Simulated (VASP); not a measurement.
# CoCN (R3m) in VASP: settings compared

The runs below take CoCN through single point, with PBE, PBEsol.

All numbers are computed with VASP 6.6.1; they aren't measurements. Logs are shortened: lines on timing, memory, paths and dates and some standing lists are left out, and cuts for length are marked.

### Step 1. The crystal as given

Symmetry: R3m, No. 160, trigonal system. Conventional cell: a = 2.804 Å, b = 2.804 Å, c = 10.821 Å, α = 90.00°, β = 90.00°, γ = 120.00°. Co (site symmetry 3m) has 3 N at 1.99 Å and 3 C at 2.00 Å as nearest neighbours. Around N (site symmetry 3m) lie 1 C at 1.27 Å. C (site symmetry 3m) has 1 N at 1.27 Å as nearest neighbours.

The cell comes from a database or a generator and needn't be the stable form of this composition.

### Step 2. Single point, PBE, collinear spin, ferromagnetic start

File INCAR:

```
PREC = Accurate
ENCUT = 520
EDIFF = 1E-7
ISMEAR = 0
SIGMA = 0.1
LREAL = F
LASPH = T
NELM = 100
ALGO = Fast
ISIF = 2
LWAVE = F
LCHARG = F
ISPIN = 2
MAGMOM = 2 0 0
LORBIT = 11
LMAXMIX = 4
GGA = PE
```

File KPOINTS:

```
Automatic mesh
0
Gamma
  11 11 11
```

File POSCAR:

```
CoCN
1.0
    1.4019882300      0.8094382820      3.6070378002
   -1.4019882300      0.8094382820      3.6070378002
    0.0000000000     -1.6188765640      3.6070378002
Co N C
1 1 1
Cartesian
    0.0000000000      0.0000000000      0.0271068891
    0.0000000000      0.0000000000      6.0796694263
    0.0000000000      0.0000000000      4.8140717165
```

Potentials or basis: VASP PAW PBE potentials, release 54 (Co, N, C).

On the command line:

```bash
$ cat potpaw_PBE.54/Co/POTCAR potpaw_PBE.54/N/POTCAR potpaw_PBE.54/C/POTCAR > POTCAR
$ mpirun -np 1 vasp_std > vasp.out
```

OUTCAR:

```text
PREC = Accurate
   ENCUT = 520
   EDIFF = 1E-7
   ISMEAR = 0
   LREAL = F
   LASPH = T
   NELM = 100
   ISIF = 2
   ISPIN = 2
   LORBIT = 11
   GGA = PE

 ion  position               nearest neighbor table
   1  0.003  0.003  0.003-   2 1.99   2 1.99   2 1.99   3 2.00   3 2.00   3 2.00
   2  0.562  0.562  0.562-   3 1.27   1 1.99   1 1.99   1 1.99
   3  0.445  0.445  0.445-   2 1.27   1 2.00   1 2.00   1 2.00

  LATTYP: Found a trigonal (rhomboedric) cell.
 ALAT       =     3.9536670347
 COS(alpha) =     0.7485112584

  Lattice vectors:

 A1 = (   1.4019882300,   0.8094382820,   3.6070378002)
 A2 = (  -1.4019882300,   0.8094382820,   3.6070378002)
 A3 = (   0.0000000000,  -1.6188765640,   3.6070378002)

Analysis of symmetry for initial positions (statically):
=====================================================================
 Subroutine PRICEL returns:
 Original cell was already a primitive cell.

 Routine SETGRP: Setting up the symmetry group for a
 trigonal (rhombohedral) supercell.

 Subroutine GETGRP returns: Found  6 space group operations
 (whereof  6 operations were pure point group operations)
 out of a pool of 12 trial point group operations.

The static configuration has the point symmetry C_3v.

Analysis of symmetry for dynamics (positions and initial velocities):
=====================================================================
 Subroutine PRICEL returns:
 Original cell was already a primitive cell.

 Routine SETGRP: Setting up the symmetry group for a
 trigonal (rhombohedral) supercell.

 Subroutine GETGRP returns: Found  6 space group operations
 (whereof  6 operations were pure point group operations)
 out of a pool of 12 trial point group operations.

The dynamic configuration has the point symmetry C_3v.

Analysis of structural, dynamic, and magnetic symmetry:
=====================================================================
 Subroutine PRICEL returns:
 Original cell was already a primitive cell.

 Routine SETGRP: Setting up the symmetry group for a
 trigonal (rhombohedral) supercell.

 Subroutine GETGRP returns: Found  6 space group operations
 (whereof  6 operations were pure point group operations)
 out of a pool of 12 trial point group operations.

The overall configuration has the point symmetry C_3v.

 Subroutine INISYM returns: Found  6 space group operations
 (whereof  6 operations are pure point group operations),
 and found     1 'primitive' translations

----------------------------------------------------------------------------------------

                                     Primitive cell

  volume of cell :      24.5601

[... 149 lines left out ...]

 spin component 1

 k-point     1 :       0.0000    0.0000    0.0000
  band No.  band energies     occupation
      1     -11.2761      1.00000
      2      -0.9826      1.00000
      3      -0.2432      1.00000
      4       4.8392      1.00000
      5       4.8392      1.00000
      6       6.0444      1.00000
      7       6.0444      1.00000
      8       6.7986      1.00000
      9       6.8467      1.00000
     10       6.8467      1.00000
     11      14.7083      0.00000
     12      14.7083      0.00000
     13      18.4796      0.00000
     14      19.2032      0.00000
[... 379 lines left out ...]
      3      -0.0009      1.00000
      4       2.5007      1.00000
      5       3.6170      1.00000
      6       5.5203      1.00000
      7       6.1084      1.00000
      8       6.9302      1.00000
      9       8.1523      0.92553
     10       8.6556      0.00000
     11      11.2723      0.00000
     12      12.5320      0.00000
     13      20.3931      0.00000
     14      21.1668      0.00000

 [... further k-points ...]

 spin component 2

 k-point     1 :       0.0000    0.0000    0.0000
  band No.  band energies     occupation
      1     -11.2761      1.00000
      2      -0.9826      1.00000
      3      -0.2432      1.00000
      4       4.8392      1.00000
      5       4.8392      1.00000
      6       6.0444      1.00000
      7       6.0444      1.00000
      8       6.7986      1.00000
      9       6.8467      1.00000
     10       6.8467      1.00000
     11      14.7083      0.00000
     12      14.7083      0.00000
     13      18.4796      0.00000
     14      19.2032      0.00000
[... 379 lines left out ...]
      3      -0.0009      1.00000
      4       2.5007      1.00000
      5       3.6170      1.00000
      6       5.5203      1.00000
      7       6.1084      1.00000
      8       6.9302      1.00000
      9       8.1523      0.92551
     10       8.6556      0.00000
     11      11.2723      0.00000
     12      12.5320      0.00000
     13      20.3933      0.00000
     14      21.1738      0.00000

 [... further k-points ...]

------------------------ aborting loop because EDIFF is reached ----------------------------------------

  FORCE on cell =-STRESS in cart. coord.  units (eV):
  Direction    XX          YY          ZZ          XY          YZ          ZX
  --------------------------------------------------------------------------------------
  -------------------------------------------------------------------------------------
  Total       -0.1257550     -0.1257550     -0.1668044     -0.0000000      0.0000000      0.0000000
  in kB       -8.2036263     -8.2036263    -10.8814804     -0.0000000      0.0000000      0.0000000
  external PRESSURE =      -9.0962443 kB  Pullay stress =       0.0000000 kB

 VOLUME and BASIS-vectors are now :
 -----------------------------------------------------------------------------
  energy-cutoff  :      520.00
  volume of cell :       24.56
      direct lattice vectors                 reciprocal lattice vectors
     1.401988230  0.809438282  3.607037800     0.356636375  0.205904107  0.092411932
    -1.401988230  0.809438282  3.607037800    -0.356636375  0.205904107  0.092411932
     0.000000000 -1.618876564  3.607037800     0.000000000 -0.411808214  0.092411932

 POSITION                                       TOTAL-FORCE (eV/Angst)
 -----------------------------------------------------------------------------------
      0.00000      0.00000      0.02711         0.000000      0.000000     -0.001967
      0.00000      0.00000      6.07967         0.000000      0.000000      0.014501
      0.00000      0.00000      4.81407         0.000000     -0.000000     -0.012533
 -----------------------------------------------------------------------------------
    total drift:                                0.000000     -0.000000      0.000038

  FREE ENERGIE OF THE ION-ELECTRON SYSTEM (eV)
  ---------------------------------------------------
  free  energy   TOTEN  =       -23.5281945975 eV

  energy  without entropy=      -23.5241563545  energy(sigma->0) =      -23.52617548

 total charge

# of ion       s       p       d       tot
------------------------------------------
    1        0.417   0.634   7.424   8.476
    2        1.259   2.589   0.000   3.848
    3        0.895   1.601   0.000   2.496
--------------------------------------------------
tot          2.571   4.824   7.424  14.820

 magnetization (x)

# of ion       s       p       d       tot
------------------------------------------
    1       -0.000   0.000   0.000   0.000
    2       -0.000  -0.000   0.000  -0.000
    3       -0.000  -0.000   0.000  -0.000
--------------------------------------------------
tot         -0.000  -0.000   0.000   0.000
```

stdout:

```text
POSCAR found type information on POSCAR CoN C
 POSCAR found :  3 types and       3 ions
 scaLAPACK will be used
 LDA part: xc-table for (Slater+PW92), standard interpolation
 POSCAR, INCAR and KPOINTS ok, starting setup
 FFT: planning ... GRIDC
 FFT: planning ... GRID_SOFT
 FFT: planning ... GRID
 WAVECAR not read
 entering main loop
```

Wall time 1.8 min (1 thread of Intel Xeon 6975P-C (Granite Rapids), shared host); peak memory 0.25 GiB.

What came out:

| Item | Value |
| --- | --- |
| Free energy | -23.5282 eV |
| Pressure | -0.9 GPa |
| Largest force | 0.015 eV/Å |
| Band gap on the k mesh | none (metal or under the smearing width) |
| Net moment | 0.00 μB per cell |
| Valence electrons inside the program's atomic spheres | Co 8.48; N 3.85; C 2.50 |

Forces in eV/Å, atoms in the order of the input:
```
Co   0.000  0.000 -0.002
N    0.000  0.000  0.015
C    0.000  0.000 -0.013
```

Caveat: the starting moments collapsed, and a magnetic state may lie lower. With open d or f shells a metallic result of PBE can be an artefact of self-interaction; +U or a hybrid may open a gap.

### Step 3. Single point, PBE, collinear spin, ferromagnetic start

File run.py:

```python
from ase.calculators.vasp import Vasp
from ase.dft.bandgap import bandgap
from ase.io import read

atoms = read('CoCN.cif')
atoms.set_initial_magnetic_moments([2.0, 0.0, 0.0])
calc = Vasp(
    directory='calc',
    xc='pbe',
    pp='PBE',
    setups='recommended',
    pp_version='54',
    prec='Accurate',
    encut=520,
    ediff=1e-07,
    ismear=0,
    sigma=0.1,
    lreal=False,
    lasph=True,
    nelm=100,
    algo='Fast',
    isif=2,
    lwave=False,
    lcharg=False,
    ispin=2,
    lorbit=11,
    lmaxmix=4,
    kpts=[11, 11, 11],
    gamma=True,
)
atoms.calc = calc

print('energy (eV):', atoms.get_potential_energy())
print('free energy (eV):', atoms.get_potential_energy(force_consistent=True))
print('forces (eV/A):')
print(atoms.get_forces())
print('stress (eV/A^3, Voigt):', atoms.get_stress())
print('Fermi level (eV):', calc.get_fermi_level())
print('moment (muB):', atoms.get_magnetic_moment())
print('site moments (muB):', atoms.get_magnetic_moments())
gap, top, bottom = bandgap(calc)
print('band gap (eV):', gap, 'from (spin, k, band)', top, 'to', bottom)
```

File CoCN.cif:

```cif
data_CoCN
_cell_length_a 3.95366703
_cell_length_b 3.95366703
_cell_length_c 3.95366703
_cell_angle_alpha 41.53841745
_cell_angle_beta 41.53841745
_cell_angle_gamma 41.53841745
_space_group_name_H-M_alt 'P1'
_space_group_name_Hall 'P 1'
_space_group_IT_number 1
loop_
_space_group_symop_operation_xyz
'x,y,z'
loop_
_atom_site_label
_atom_site_type_symbol
_atom_site_symmetry_multiplicity
_atom_site_Wyckoff_symbol
_atom_site_fract_x
_atom_site_fract_y
_atom_site_fract_z
_atom_site_occupancy
Co1 Co 1 a 0.0025050000 0.0025050000 0.0025050000 1
N1 N 1 a 0.5618340000 0.5618340000 0.5618340000 1
C1 C 1 a 0.4448776700 0.4448776700 0.4448776700 1
```

Potentials or basis: VASP PAW PBE potentials, release 54 (Co, N, C).

On the command line:

```bash
$ python run.py
```

Run time: 1.8 min. Hardware: 1 thread of Intel Xeon 6975P-C (Granite Rapids), shared host; peak memory 0.26 GiB.

The run converged. Its results:

```yaml
Free_energy: -23.5282 eV
Pressure: -0.9 GPa
Largest_force: 0.015 eV/Å
Band_gap_on_the_k_mesh: none (metal or under the smearing width)
Net_moment: 0.00 μB per cell
Valence_electrons_inside_the_program's_atomic_spheres: Co 8.48; N 3.85; C 2.50
```

Forces on the atoms (eV/Å):
```
Co  -0.002 -0.001  0.000
N    0.013  0.005  0.003
C   -0.011 -0.004 -0.003
```

Stress tensor (GPa, compression positive):
```
-1.04 -0.08 -0.05
-0.08 -0.85 -0.02
-0.05 -0.02 -0.83
```

Levels at points of the mesh, in eV from the Fermi level:
Spin up:
```
           k point  band 7  band 8  band 9  band 10  band 11  band 12
(0.00, 0.00, 0.00)   -2.21   -1.46   -1.41    -1.41     6.45     6.45
```
Spin down:
```
           k point  band 6  band 7  band 8  band 9  band 10  band 11  band 12  band 13
(0.00, 0.00, 0.00)   -2.21   -2.21   -1.46   -1.41    -1.41     6.45     6.45    10.23
```

Caveat: the starting moments collapsed, and a magnetic state may lie lower. With open d or f shells a metallic result of PBE can be an artefact of self-interaction; +U or a hybrid may open a gap.

### Step 4. Single point, PBEsol, collinear spin, ferromagnetic start

File INCAR:

```
SYSTEM = CoCN
PREC     = Accurate       ! precision mode
ENCUT    = 520            ! plane-wave cutoff, eV
EDIFF    = 1E-7           ! SCF threshold, eV
ISMEAR   = 0              ! smearing method
SIGMA    = 0.05           ! smearing width, eV
LREAL    = .FALSE.        ! projectors in reciprocal space
LASPH    = .TRUE.         ! aspherical terms in the spheres
NELM     = 120            ! most SCF steps
ALGO     = Normal         ! electronic algorithm
ISIF     = 2              ! what is computed and relaxed
LWAVE    = .FALSE.        ! write WAVECAR
LCHARG   = .FALSE.        ! write CHGCAR
ISPIN    = 2              ! spin polarisation
MAGMOM   = 2 0 0          ! initial moments
LORBIT   = 11             ! projections on sites
LMAXMIX  = 4              ! l up to which the mixer works
GGA      = PS             ! functional
```

File KPOINTS:

```
Automatic mesh
0
G
  11 11 11
  0 0 0
```

File POSCAR:

```
CoCN
1.0
    1.4019882300      0.8094382820      3.6070378002
   -1.4019882300      0.8094382820      3.6070378002
    0.0000000000     -1.6188765640      3.6070378002
Co N C
1 1 1
Direct
    0.0025050000      0.0025050000      0.0025050000
    0.5618340000      0.5618340000      0.5618340000
    0.4448776700      0.4448776700      0.4448776700
```

Potentials or basis: VASP PAW PBE potentials, release 64 (Co, N, C).

On the command line:

```bash
$ cat potpaw_PBE.64/Co/POTCAR potpaw_PBE.64/N/POTCAR potpaw_PBE.64/C/POTCAR > POTCAR
$ mpirun -np 1 vasp_std > vasp.out
```

Wall time 3.3 min (1 thread of Intel Xeon Platinum 8375C at 2.90GHz (Ice Lake), shared host); peak memory 0.25 GiB.

It converged, with:

* Free energy: -25.2158 eV
* Pressure: -9.8 GPa
* Largest force: 0.319 eV/Å
* Band gap on the k mesh: none (metal or under the smearing width)
* Net moment: 0.00 μB per cell
* Valence electrons inside the program's atomic spheres: Co 8.49; N 3.83; C 2.48

Forces on the atoms (eV/Å):
```
Co   0.000  0.000 -0.079
N    0.000  0.000  0.319
C    0.000  0.000 -0.240
```

Stress tensor (GPa, compression positive):
```
-10.33   0.00   0.00
  0.00 -10.33   0.00
  0.00   0.00  -8.84
```

Levels at points of the mesh, in eV from the Fermi level:
Spin up:
```csv
k point,band 6,band 7,band 8,band 9,band 10,band 11,band 12,band 13
"(0.00, 0.00, 0.00)",-2.20,-2.20,-1.44,-1.41,-1.41,6.48,6.48,10.08
```
Spin down:
| k point | band 5 | band 6 | band 7 | band 8 | band 9 | band 10 | band 11 | band 12 | band 13 | band 14 |
| --- | --- | --- | --- | --- | --- | --- | --- | --- | --- | --- |
| (0.00, 0.00, 0.00) | -3.44 | -2.20 | -2.20 | -1.44 | -1.41 | -1.41 | 6.48 | 6.48 | 10.08 | 10.85 |

Caveat: the starting moments collapsed, and a magnetic state may lie lower; the PAW data sets were made with another functional, which shifts forces and pressure a little. With open d or f shells a metallic result of PBEsol can be an artefact of self-interaction; +U or a hybrid may open a gap.

### Step 5. Single point, PBEsol, collinear spin, ferromagnetic start

run.py: that of step 3 with these lines changed.

```diff
@@ -2,12 +2,18 @@
 from ase.dft.bandgap import bandgap
-from ase.io import read
+from ase.spacegroup import crystal
 
-atoms = read('CoCN.cif')
-atoms.set_initial_magnetic_moments([2.0, 0.0, 0.0])
+atoms = crystal(
+    ['Co', 'N', 'C'],
+    basis=[[0.6666666667, 0.3333333333, 0.3308283333], [0.3333333333, 0.6666666667, 0.1048326667], [0.3333333333, 0.6666666667, 0.2217889967]],
+    spacegroup=160,
+    setting=1,
+    cellpar=[2.80397646, 2.80397646, 10.8211134, 90.0, 90.0, 120.0],
+    primitive_cell=True,
+)
+atoms.set_initial_magnetic_moments([0.0, 0.0, 2.0])
 calc = Vasp(
     directory='calc',
-    xc='pbe',
+    xc='pbesol',
     pp='PBE',
     setups='recommended',
-    pp_version='54',
     prec='Accurate',
@@ -16,3 +22,3 @@
     ismear=0,
-    sigma=0.1,
+    sigma=0.05,
     lreal=False,
@@ -29,2 +35,3 @@
     gamma=True,
+    nbands=20,
 )
```

Potentials or basis: VASP PAW PBE potentials, release 64 (N, C, Co).

On the command line:

```bash
$ python run.py
```

Wall time 6.4 min (1 thread of Intel Xeon Platinum 8375C at 2.90GHz (Ice Lake), shared host); peak memory 0.27 GiB.

Results (log left out):

* Free energy: -25.2158 eV
* Pressure: -9.9 GPa
* Largest force: 0.319 eV/Å
* Band gap on the k mesh: none (metal or under the smearing width)
* Net moment: 0.00 μB per cell
* Valence electrons inside the program's atomic spheres: N 3.83; C 2.48; Co 8.49

Forces in eV/Å, atoms in the order of the input:
```
N    0.000  0.000 -0.319
C    0.000  0.000  0.240
Co   0.000  0.000  0.079
```

Stress tensor (GPa, compression positive):
```
-10.36   0.00   0.00
  0.00 -10.36   0.00
  0.00   0.00  -8.87
```

Levels at points of the mesh, in eV from the Fermi level:
Spin up:
| k point | band 7 | band 8 | band 9 | band 10 | band 11 | band 12 |
| --- | --- | --- | --- | --- | --- | --- |
| (0.00, 0.00, 0.00) | -2.20 | -1.44 | -1.41 | -1.41 | 6.48 | 6.48 |
Spin down:
```tsv
k point	band 6	band 7	band 8	band 9	band 10	band 11	band 12	band 13
(0.00, 0.00, 0.00)	-2.20	-2.20	-1.44	-1.41	-1.41	6.48	6.48	10.08
```

Caveat: the starting moments collapsed, and a magnetic state may lie lower; the PAW data sets were made with another functional, which shifts forces and pressure a little.
